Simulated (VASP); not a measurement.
**MgAu: single point with PBEsol**

Crystal: MgAu.

```
Mg Au
1.0
     3.12305    0.00000    0.00000
     0.00000    3.12305    0.00000
     0.00000    0.00000    3.12305
Mg Au
1 1
Cartesian
  1.5615 1.5615 1.5615
  0.0000 0.0000 0.0000
```

| Item | Value |
| --- | --- |
| Program | VASP 6.6.1 |
| Task | single point |
| Functional | PBEsol |
| Potentials or basis | VASP PAW PBE potentials, release 64 (Mg, Au) |
| Cutoff | 520 eV |
| k mesh | 9 × 9 × 9 |
| Occupations | fermi-dirac, width 0.1 eV |
| Spin | no spin polarisation |

```json
{
  "Pressure": "15.7 GPa"
}
```

Levels at points of the mesh, in eV from the Fermi level:
| k point | band 3 | band 4 | band 5 | band 6 | band 7 | band 8 | band 9 | band 10 |
| --- | --- | --- | --- | --- | --- | --- | --- | --- |
| (0.00, 0.00, 0.00) | -6.67 | -4.42 | -4.42 | -4.42 | 5.73 | 5.73 | 5.73 | 9.43 |

It took 7.9 s on 1 thread of Intel Xeon 8259CL, on a shared host, peak memory 0.14 GiB.

Caveat: the PAW data sets were made with another functional, which shifts forces and pressure a little; spin-orbit coupling is left out, which moves the levels of the heavy elements.
